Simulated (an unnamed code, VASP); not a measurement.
# Si (amorphous Si) in two plane-wave programs

Wanted: the spread between two codes on one cell, functional and k mesh. The cell is taken from a series of runs on this material, whose earlier steps may have relaxed, scaled, displaced or heated it; both programs get it as it stands.

Main program and level: unnamed code; plane waves, with VASP 6.6.1 beside it; PBE.

### Step 1. Set-up

The cell holds 101 atoms: 101 Si. Cell: a = 12.624 Å, b = 12.624 Å, c = 12.624 Å, α = 90.0°, β = 90.0°, γ = 90.0°. As first built, before any earlier steps moved the atoms or strained the cell (in the runner's words): 101 atoms (101 Si) placed at random at 2.34 g/cm^3, melted at 2500 K for 10 ps at fixed volume with the modified Tersoff potential (Kumagai, Izumi, Hara and Sakai, Comput. Mater. Sci. 39, 457 (2007)). Quenched from 2500 K to 300 K at 20 K/ps and fixed volume, held 5 ps.

### Step 2. VASP: single point, PBE, pair 1

A single point takes one fixed geometry, so differences don't come from the geometry; what else differs is listed under the comparison.

Lines of VASP's logs that name or quote its potential files are left out.

INCAR reads:

```
SYSTEM = Si
PREC = Accurate
ENCUT = 400
EDIFF = 1E-06
NELM = 120
ISMEAR = -1
SIGMA = 0.025
LREAL = Auto
ALGO = Normal
GGA = PE
NBANDS = 272
LORBIT = 11
LWAVE = .FALSE.
LCHARG = .FALSE.
ISIF = 2
LASPH = .TRUE.
GGA_COMPAT = .FALSE.
NCORE = 2
```

POSCAR reads:

```
Si
1.0
   12.6245000000      0.0000000000      0.0000000000
    0.0000000000     12.6245000000      0.0000000000
    0.0000000000      0.0000000000     12.6245000000
Si
101
Direct
    0.0619500000      0.9473600000      0.1572000000
    0.4236100000      0.9560900000      0.0876500000
    0.6890300000      0.3474700000      0.9301100000
    0.1053100000      0.9240400000      0.7200800000
    0.2470400000      0.8244100000      0.9336600000
    0.8377700000      0.5588800000      0.4678500000
    0.3442500000      0.1500500000      0.9304400000
    0.7722700000      0.4592200000      0.3152600000
    0.3642200000      0.9675700000      0.8992200000
    0.8615700000      0.8206100000      0.3615500000
    0.6681600000      0.5908100000      0.9094400000
    0.7933500000      0.8194200000      0.7238400000
    0.3535600000      0.6053400000      0.4317700000
    0.8811100000      0.3049800000      0.2924300000
    0.3271300000      0.4053300000      0.2007500000
    0.4754100000      0.3632000000      0.5742500000
    0.9427300000      0.7040500000      0.6857100000
    0.6607300000      0.7931500000      0.5991500000
    0.1639800000      0.8031300000      0.2216700000
    0.1904000000      0.0623700000      0.5011100000
    0.8901200000      0.0339700000      0.1307300000
    0.6365700000      0.5309400000      0.7328900000
    0.8808800000      0.3900300000      0.7218400000
    0.7580100000      0.7567600000      0.8938500000
    0.9434600000      0.5306500000      0.6164600000
    0.5926300000      0.4311700000      0.3140000000
    0.3391400000      0.6405000000      0.9286800000
    0.0702200000      0.7704800000      0.5587600000
    0.5343900000      0.7931300000      0.0907400000
    0.6616400000      0.6054300000      0.5520200000
[... 65 atom lines left out ...]
    0.6415300000      0.8895300000      0.9781700000
    0.9445600000      0.7478800000      0.9907500000
    0.2926600000      0.8699000000      0.3359600000
    0.6008300000      0.0602100000      0.0741000000
    0.8097400000      0.8728800000      0.0743800000
    0.9748300000      0.6839400000      0.4199400000
```

KPOINTS reads:

```
Automatic mesh
0
Gamma
1 1 1
0 0 0
```

Potentials, in the order of the species: Si (PBE family, release 64).

Started as:

```sh
mpirun -np 8 vasp_gam
```

Numbers of over 12 decimals in the logs are rounded to 6 here.

Log:

```text
[banner, memory and clock lines left out]
running    8 mpi-ranks, on    1 nodes
[...]
LDA part: xc-table for (Slater+PW92), standard interpolation
 POSCAR, INCAR and KPOINTS ok, starting setup
[...]
entering main loop
       N       E                     dE             d eps       ncg     rms          rms(c)
DAV:   1     0.173209350883E+04    0.17321E+04   -0.15016E+05   544   0.106E+03
DAV:   2    -0.307513942302E+03   -0.20396E+04   -0.19047E+04   704   0.198E+02
DAV:   3    -0.520677735035E+03   -0.21316E+03   -0.20648E+03   688   0.577E+01
DAV:   4    -0.527118778486E+03   -0.64410E+01   -0.63718E+01   664   0.119E+01
[...]
DAV:  16    -0.518908261224E+03   -0.14050E-04   -0.25590E-05   616   0.761E-03    0.640E-03
DAV:  17    -0.518908264696E+03   -0.34716E-05   -0.71524E-06   600   0.402E-03    0.286E-03
DAV:  18    -0.518908265645E+03   -0.94886E-06   -0.91379E-07   416   0.156E-03
   1 F= -.51890827E+03 E0= -.51886569E+03  d E =-.851484E-01
```

Parts of OUTCAR (step 2):

```text
  FREE ENERGIE OF THE ION-ELECTRON SYSTEM (eV)
  ---------------------------------------------------
  free  energy   TOTEN  =      -518.9082656447 eV

  energy  without entropy=     -518.8231172943  energy(sigma->0) =     -518.86569147
```

The gap is under twice the smearing width, so the edge states are partly filled and the run can't tell a small gap from a semimetal.

### Step 3. The unnamed code: single point, PBE, pair 1

The unnamed code runs on its PAW soft_1 files.

The same cell, functional, mesh and smearing now go to the unnamed code, which takes its cutoff from its data sets.

input.yaml reads:

```yaml
crystal:
  lattice:
    - [12.6245, 0.0, 0.0]
    - [0.0, 12.6245, 0.0]
    - [0.0, 0.0, 12.6245]
  atoms:
    - { symbol: Si, position: [0.06195, 0.94736, 0.1572] }
    - { symbol: Si, position: [0.42361, 0.95609, 0.08765] }
    - { symbol: Si, position: [0.68903, 0.34747, 0.93011] }
    - { symbol: Si, position: [0.10531, 0.92404, 0.72008] }
    - { symbol: Si, position: [0.24704, 0.82441, 0.93366] }
    - { symbol: Si, position: [0.83777, 0.55888, 0.46785] }
    - { symbol: Si, position: [0.34425, 0.15005, 0.93044] }
    - { symbol: Si, position: [0.77227, 0.45922, 0.31526] }
    - { symbol: Si, position: [0.36422, 0.96757, 0.89922] }
    - { symbol: Si, position: [0.86157, 0.82061, 0.36155] }
    - { symbol: Si, position: [0.66816, 0.59081, 0.90944] }
    - { symbol: Si, position: [0.79335, 0.81942, 0.72384] }
    - { symbol: Si, position: [0.35356, 0.60534, 0.43177] }
    - { symbol: Si, position: [0.88111, 0.30498, 0.29243] }
    - { symbol: Si, position: [0.32713, 0.40533, 0.20075] }
    - { symbol: Si, position: [0.47541, 0.3632, 0.57425] }
    - { symbol: Si, position: [0.94273, 0.70405, 0.68571] }
    - { symbol: Si, position: [0.66073, 0.79315, 0.59915] }
    - { symbol: Si, position: [0.16398, 0.80313, 0.22167] }
    - { symbol: Si, position: [0.1904, 0.06237, 0.50111] }
    - { symbol: Si, position: [0.89012, 0.03397, 0.13073] }
    - { symbol: Si, position: [0.63657, 0.53094, 0.73289] }
    - { symbol: Si, position: [0.88088, 0.39003, 0.72184] }
    - { symbol: Si, position: [0.75801, 0.75676, 0.89385] }
    - { symbol: Si, position: [0.94346, 0.53065, 0.61646] }
    - { symbol: Si, position: [0.59263, 0.43117, 0.314] }
    - { symbol: Si, position: [0.33914, 0.6405, 0.92868] }
    - { symbol: Si, position: [0.07022, 0.77048, 0.55876] }
    - { symbol: Si, position: [0.53439, 0.79313, 0.09074] }
    - { symbol: Si, position: [0.66164, 0.60543, 0.55202] }
[... 65 atom lines left out ...]
    - { symbol: Si, position: [0.64153, 0.88953, 0.97817] }
    - { symbol: Si, position: [0.94456, 0.74788, 0.99075] }
    - { symbol: Si, position: [0.29266, 0.8699, 0.33596] }
    - { symbol: Si, position: [0.60083, 0.06021, 0.0741] }
    - { symbol: Si, position: [0.80974, 0.87288, 0.07438] }
    - { symbol: Si, position: [0.97483, 0.68394, 0.41994] }
kpoints:
  mp_grid: { grid: [1, 1, 1] }
hamiltonian:
  xc: pbe
  pseudopotentials: { kind: paw, paw: { folder: soft_1 } }
scf:
  occupations: { method: fermi_dirac, width: 0.025 }
output:
  forces: true
```

Started as:

```sh
dft run input.yaml --threads 4 --pin off --max-ram 8192MiB --backend cpu --events-out ev --progress --plain --runs-dir out
```

Log:

```text
Engine: dft, aarch64-unknown-linux-gnu
Pseudopotentials: kind: paw
Pseudopotential: Si, paw, valence charge 4, recommended cutoff 420 eV (normal), soft_1/Si.paw
Functional definition: PBE
  parameter kappa = 0.804
  parameter beta = 0.066725
  exchange = pbe_x(kappa = kappa, mu = beta*pi^2/3)
  correlation = pbe_c(beta = beta)
Crystal: 101 atoms, lattice volume = 2012.068 Å³
Basis set: ecut = 420 eV, 39223 PW (Γ), exchange–correlation on 180×180×180 points (8 copies of the dense FFT grid, shifted against one another)
Bands: 303, of which v1, the nominal top of the filled ones, is band 202 counted from 1 (201 counted from 0)
Symmetry: 1 space group operations
Space group: P1 (ITA 1), of the structure as read, at distance tolerance 1.3e-4 Å
k-points: 1
Non-local potential: Si, projectors of the file, l = 0: 2, l = 1: 2, l = 2: 1
PAW form: soft (Blöchl's): semilocal exchange-correlation on the pseudo side does not see the compensation charge
PAW one-centre angular grid: Si, 110 points (default); XC on 64 Gauss nodes
Initial density: superposition of atomic densities (chi_scale 0.1, normalization cell)
Initial wavefunctions: pseudopotential atomic-orbital guess
Functional: x = pbe(κ = 0.804, μ = 0.219515), c = pbe(β = 0.066725)
SCF iter   1: F=—  HF=-64196.322657 eV  |F-HF|=—  |Δ(HF+E_count)|=         —  Δρ=4.05e-2  dr2=3.73e1  ethr=3.10e-3  ⟨swp⟩=6.0  Hψ=1436  notcnv=0  defer=67
preconditioner: auto → Kerker (q_TF=auto, 2.088 Å⁻¹)  [metal: Δε(μ)=0.052 eV  Ē_g=7.686 eV  σ=0.025 eV  W_gap=0.47  n_scr=304 (ndim 8)  ℏωp=16.6 eV  f_vac=0.000  D(μ)=33.88/eV (n_scr^D=178)]
SCF iter   2: F=—  HF=-64191.180187 eV  |F-HF|=—  |Δ(HF+E_count)|=    5.14e0  Δρ=2.45e-2  dr2=1.47e1  ethr=3.10e-3  ⟨swp⟩=1.0  Hψ=349  notcnv=0  defer=76
SCF iter   3: F=—  HF=-64187.930821 eV  |F-HF|=—  |Δ(HF+E_count)|=    3.25e0  Δρ=3.15e-3  dr2=5.70e-1  ethr=3.10e-3  ⟨swp⟩=3.0  Hψ=443  notcnv=0  defer=76
SCF iter   4: F=—  HF=-64187.990336 eV  |F-HF|=—  |Δ(HF+E_count)|=   5.95e-2  Δρ=1.19e-3  dr2=1.46e-1  ethr=1.41e-4  ⟨swp⟩=3.0  Hψ=365  notcnv=0  defer=82
SCF iter   5: F=—  HF=-64188.016038 eV  |F-HF|=—  |Δ(HF+E_count)|=   2.57e-2  Δρ=4.55e-4  dr2=2.19e-2  ethr=3.60e-5  ⟨swp⟩=3.0  Hψ=437  notcnv=0  defer=82
SCF iter   6: F=—  HF=-64188.023287 eV  |F-HF|=—  |Δ(HF+E_count)|=   7.25e-3  Δρ=2.05e-4  dr2=4.49e-3  ethr=5.41e-6  ⟨swp⟩=2.0  Hψ=337  notcnv=0  defer=82
SCF iter   7: F=—  HF=-64188.025168 eV  |F-HF|=—  |Δ(HF+E_count)|=   1.88e-3  Δρ=8.39e-5  dr2=7.60e-4  ethr=1.11e-6  ⟨swp⟩=2.0  Hψ=337  notcnv=0  defer=82
SCF iter   8: F=—  HF=-64188.025504 eV  |F-HF|=—  |Δ(HF+E_count)|=   3.36e-4  Δρ=3.55e-5  dr2=1.08e-4  ethr=1.88e-7  ⟨swp⟩=2.0  Hψ=357  notcnv=0  defer=82
SCF iter   9: F=—  HF=-64188.025559 eV  |F-HF|=—  |Δ(HF+E_count)|=   5.52e-5  Δρ=1.39e-5  dr2=1.92e-5  ethr=2.68e-8  ⟨swp⟩=2.0  Hψ=363  notcnv=0  defer=82
SCF iter  10: F=—  HF=-64188.025390 eV  |F-HF|=—  |Δ(HF+E_count)|=   1.69e-4  Δρ=6.16e-6  dr2=3.64e-6  ethr=4.76e-9  ⟨swp⟩=2.0  Hψ=449  notcnv=0  defer=82
SCF iter  11: F=—  HF=-64188.025391 eV  |F-HF|=—  |Δ(HF+E_count)|=   9.30e-7  Δρ=2.74e-6  dr2=6.85e-7  ethr=9.01e-10  ⟨swp⟩=2.0  Hψ=334  notcnv=0  defer=82
SCF iter  12: F=—  HF=-64188.025391 eV  |F-HF|=—  |Δ(HF+E_count)|=   2.27e-7  Δρ=1.13e-6  dr2=1.20e-7  ethr=1.70e-10  ⟨swp⟩=2.0  Hψ=335  notcnv=0  defer=82
SCF iter  13: F=-64188.025391 eV  HF=-64188.025391 eV  |F-HF|=3.93e-10  |Δ(HF+E_count)|=   5.72e-8  Δρ=4.14e-7  dr2=1.57e-8  ethr=2.48e-11  ⟨swp⟩=4.0  Hψ=847  notcnv=0
SCF 1 converged in 13 iterations: F = -64188.025391 eV  dr2 = 1.57e-8
  greatest PAW one-centre occupation: 0.671 electrons in one spin orbital (limit 2), on the Si atom at site 74 (counted from 0), in its partial waves of l = 0
SCF converged after 13 iterations
Free energy (F): -64188.025391 eV
Harris-Foulkes:  -64188.025391 eV  (|F-HF|=3.93e-10)
Internal energy: -64187.940324 eV  (E = F + TS)
E sigma→0 (E₀):  -64187.982858 eV
Entropy (-TS):   -0.085067 eV (-0.842 meV/atom)
Fermi energy:    6.513305 eV
--- Per-component energies (eV) ---
  E_band       = 512.689171
  E_kinetic    = 4056.053973
  E_local      = -2795.596788  (includes V_loc(G=0)·N_el)
  E_nonlocal   = 2280.780996
  E_hartree    = 955.541303
  E_xc         = -5683.731723
  E_vxc        = -4797.426025  (∫ρ·V_xc dr)
  E_paw        = -51648.284082  (= ΣΔE_a)
  E_vpaw       = -142.208717  (= ΣTr[D̂ρ^β])
  E_aug_tail   = 0.003915  (compensation charges beyond the density's cutoff)
  E_ewald      = -11352.707920
  E_smearing   = -0.085067  (= −TS)
  E_closure    = 0.000000  (closes the sum)
  Σ components = -64188.025391   (vs F -64188.025391, Δ=0.00e0)
--- Forces (eV/Å), atoms counted from 1 ---
  atom   1  Si    -0.16318023     0.33560408    -0.01902291
  atom   2  Si     0.14128319    -0.19624292     0.31752995
  atom   3  Si     0.16457344    -0.41233480     0.04324209
  atom   4  Si     0.52906301     0.30179739     0.10349646
  atom   5  Si    -0.42511124     0.12176492    -0.86421263
  atom   6  Si    -0.79018014     0.03850760    -0.34106043
  atom   7  Si     0.29416801    -0.25478786    -0.02545997
  atom   8  Si     1.01779161     0.06750075     0.56759853
  atom   9  Si     0.56307758     0.16747315    -0.06038812
  atom  10  Si     0.73105359     0.39747481    -0.11949982
  atom  11  Si     0.29573319     0.32185871    -0.28636996
  atom  12  Si     0.69986784    -0.60160594    -0.17777456
  atom  13  Si     0.32717421    -0.25255251    -1.07074207
  atom  14  Si     0.12751549     0.02345399    -0.42978809
  atom  15  Si     0.50628790     0.24956191     0.61281438
  atom  16  Si     0.22846680     0.89187825     0.77233439
  atom  17  Si    -0.16330947     0.39619356    -0.33884116
  atom  18  Si    -0.58214675    -0.54929154    -0.30855443
  atom  19  Si     0.44210504    -0.11812882    -0.28734533
  atom  20  Si    -0.40522783    -0.75176614     0.39763498
  atom  21  Si     0.33410717    -0.41007632     0.30235092
  atom  22  Si    -0.18561829     0.13147471    -0.79569229
  atom  23  Si     0.13921329    -0.50107519    -0.19147207
  atom  24  Si     0.11149485    -0.07574270     0.29439646
[...]
atom  94  Si    -0.37136360    -0.18382157     0.02996841
  atom  95  Si     0.57766272     0.41345778    -0.48087232
  atom  96  Si     0.46083095    -0.47780558     0.25892434
  atom  97  Si    -0.42734236    -0.09938009     0.18759886
  atom  98  Si     0.46312913    -0.76305327    -0.59511285
  atom  99  Si     0.06884347     0.58248942    -0.37995561
  atom 100  Si    -0.10509511    -0.18401148    -0.10356315
  atom 101  Si    -0.14380808    -0.00049792    -0.47140949
  max |Σ_I F_I| component: 8.87e-6 eV/Å
```

Run time: 14 s. Hardware: 4 threads of Arm Neoverse V2, shared host; peak memory 2 GiB.

In the SCF lines HF is the Harris–Foulkes energy and dr2 the Hartree energy of the density residual, in eV; the loop may stop once dr2 is under the threshold and the program's other checks hold. Hψ counts applications of the Hamiltonian.

### Step 4. Side by side

Known differences besides the potentials themselves: the cutoff is 420 eV in the unnamed code and 400 eV in VASP (PREC = Accurate, projectors in real space). Total energies have different zeros and are not compared.

Forces on 8 of the 101 atoms, those with the largest forces and the largest differences (eV/Å; atoms numbered as in POSCAR):

| atom | unnamed code x, y, z | VASP x, y, z |
| --- | --- | --- |
| Si16 | 0.228, 0.892, 0.772 | 0.223, 0.895, 0.768 |
| Si42 | 0.753, -0.967, -0.653 | 0.753, -0.965, -0.649 |
| Si48 | 0.031, -0.500, 1.594 | 0.030, -0.501, 1.587 |
| Si57 | -1.112, -0.406, 0.576 | -1.112, -0.405, 0.570 |
| Si64 | -1.320, -0.525, -0.055 | -1.312, -0.522, -0.059 |
| Si77 | -1.572, 1.138, 0.263 | -1.570, 1.135, 0.263 |
| Si78 | 1.102, -0.369, 0.709 | 1.102, -0.363, 0.709 |
| Si79 | 1.184, 0.457, -0.388 | 1.179, 0.461, -0.389 |

The forces differ by 2.2 meV/Å r.m.s., which is 0.5 % of the r.m.s. force of 0.479 eV/Å (both taken over all components).

[end of part 1 of 2]

[Lines on the potential files, build, host, timing and source positions are cut from VASP's logs without a mark.]

[Logs are printed without paths, hosts, clocks, repeated set-up lines and the standing remarks that a program may print on its own settings, such as how far it seeks lower states.]

[Hosts, paths, dates, database ids (printed as entryN), source tags and the programs' standing remarks are cut or masked in the printed files.]

[VASP runs that did not converge can be left out without a line of their own.]
